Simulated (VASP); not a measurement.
Tl3Zn: equation of state with PBE

Tl3Zn:

```
Tl Zn
1.0
    -2.37987    2.37987    4.95053
     2.37987   -2.37987    4.95053
     2.37987    2.37987   -4.95053
Tl Zn
3 1
Direct
  0.50000 0.50000 0.00000
  0.25000 0.75000 0.50000
  0.75000 0.25000 0.50000
  0.00000 0.00000 0.00000
```

The cell comes from a database or a generator and needn't be the stable form of this composition.

| Property | Result |
| --- | --- |
| Program | VASP 6.6.1 |
| Task | equation of state |
| Functional | PBE |
| Potentials or basis | VASP PAW PBE potentials, release 64 (Tl_d, Zn) |
| Cutoff | 520 eV |
| k mesh | 8 × 8 × 8 |
| Occupations | fermi-dirac, width 0.05 eV |
| Spin | no spin polarisation |

```yaml
Equilibrium_volume: 28.01 Å³/atom
Bulk_modulus_at_fixed_shape_and_positions: 27 GPa
Pressure_derivative_of_the_bulk_modulus: 5.5
```

Energy against volume, from the lowest point:
| volume (Å³/atom) | energy (meV/atom) |
| --- | --- |
| 26.356 | 9.47 |
| 26.917 | 3.95 |
| 27.478 | 0.89 |
| 28.039 | 0.00 |
| 28.600 | 0.99 |
| 29.160 | 3.65 |
| 29.721 | 7.76 |

All runs of the series together: 39 min on 1 thread of Intel(R) Xeon(R) Platinum 8488C (Sapphire Rapids), on a shared host.

Caveat: the cell was scaled at fixed shape and fractional positions, which overstates the stiffness of a crystal with free parameters, most of all of layers and chains. Spin-orbit coupling is left out, which matters for the levels of Tl.
